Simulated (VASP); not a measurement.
# RuSi: restarted molecular dynamics against restart from

RuSi, P2_13 (no. 198), 16 atoms in the cell. PBE, molecular dynamics; PAW potentials Ru, Si (PBE set).

| Restart from | Temperature at the end (K) | The same without a restart (K) | Potential energy at the end (eV/atom) | The same without a restart (eV/atom) | Change of the conserved energy from the last step before the restart to the first after it (meV/atom) | Time (s) |
|---|---|---|---|---|---|---|
| CONTCAR with velocities, WAVECAR read | 516.0 | 516.0 | -7.90016 | -7.90016 | -0.028 | 214 |
| CONTCAR with velocities, no WAVECAR | 516.0 | 516.0 | -7.90016 | -7.90016 | -0.028 | 226 |

Limits: 120 fs of 16 atoms are too short for converged averages; the cell is only 4.7 Å across, so each atom moves in step with near copies of itself.

## Input of the first row

INCAR.step1:
```
  ALGO = Normal
  EDIFF = 1E-6
  ENCUT = 250
  GGA = PE
  IBRION = 0
  ISIF = 2
  ISMEAR = 0
  ISYM = 0
  KPAR = 2
  LASPH = True
  LCHARG = False
  LREAL = Auto
  LWAVE = True
  MDALGO = 4
  NELM = 60
  NELMIN = 4
  NHC_NCHAINS = 3
  NHC_PERIOD = 30
  NSW = 30
  POTIM = 2.0
  PREC = Normal
  RANDOM_SEED = 419658 0 0
  SIGMA = 0.05
  TEBEG = 600
```

INCAR.step2, as INCAR.step1 but for:
```
- LWAVE = True
+ LWAVE = False
```

KPOINTS:
```
k-points
0
Monkhorst-Pack
  2 2 1
```

POSCAR.step1:
```
SiRu
1.0
    4.7085953800      0.0000000000      0.0000000000
    0.0000000000      4.7085953800      0.0000000000
    0.0000000000      0.0000000000      9.4171907600
Ru Si
8 8
Direct
    0.1294055100      0.1294055100      0.0647027550
    0.1294055100      0.1294055100      0.5647027550
    0.3705944900      0.8705944900      0.3147027550
    0.3705944900      0.8705944900      0.8147027550
    0.6294055100      0.3705944900      0.4352972450
    0.6294055100      0.3705944900      0.9352972450
    0.8705944900      0.6294055100      0.1852972450
    0.8705944900      0.6294055100      0.6852972450
    0.8375777300      0.8375777300      0.4187888650
    0.8375777300      0.8375777300      0.9187888650
    0.6624222700      0.1624222700      0.1687888650
    0.6624222700      0.1624222700      0.6687888650
    0.3375777300      0.6624222700      0.0812111350
    0.3375777300      0.6624222700      0.5812111350
    0.1624222700      0.3375777300      0.3312111350
    0.1624222700      0.3375777300      0.8312111350
```

Commands (each step's output is kept before the next begins):
```
cat potpaw_PBE.64/Ru/POTCAR potpaw_PBE.64/Si/POTCAR > POTCAR
cp INCAR.step1 INCAR
cp POSCAR.step1 POSCAR
mpirun -np 2 vasp_std > vasp.out
cp CONTCAR POSCAR
cp INCAR.step2 INCAR
mpirun -np 2 vasp_std > vasp.out
```

Changes of the last row against the first:
```
(step 1)
- LWAVE = True
+ LWAVE = False
```

VASP 6.6.1 took 214 s on 2 cores (AMD EPYC 7R13 (Zen 3)), a shared host.
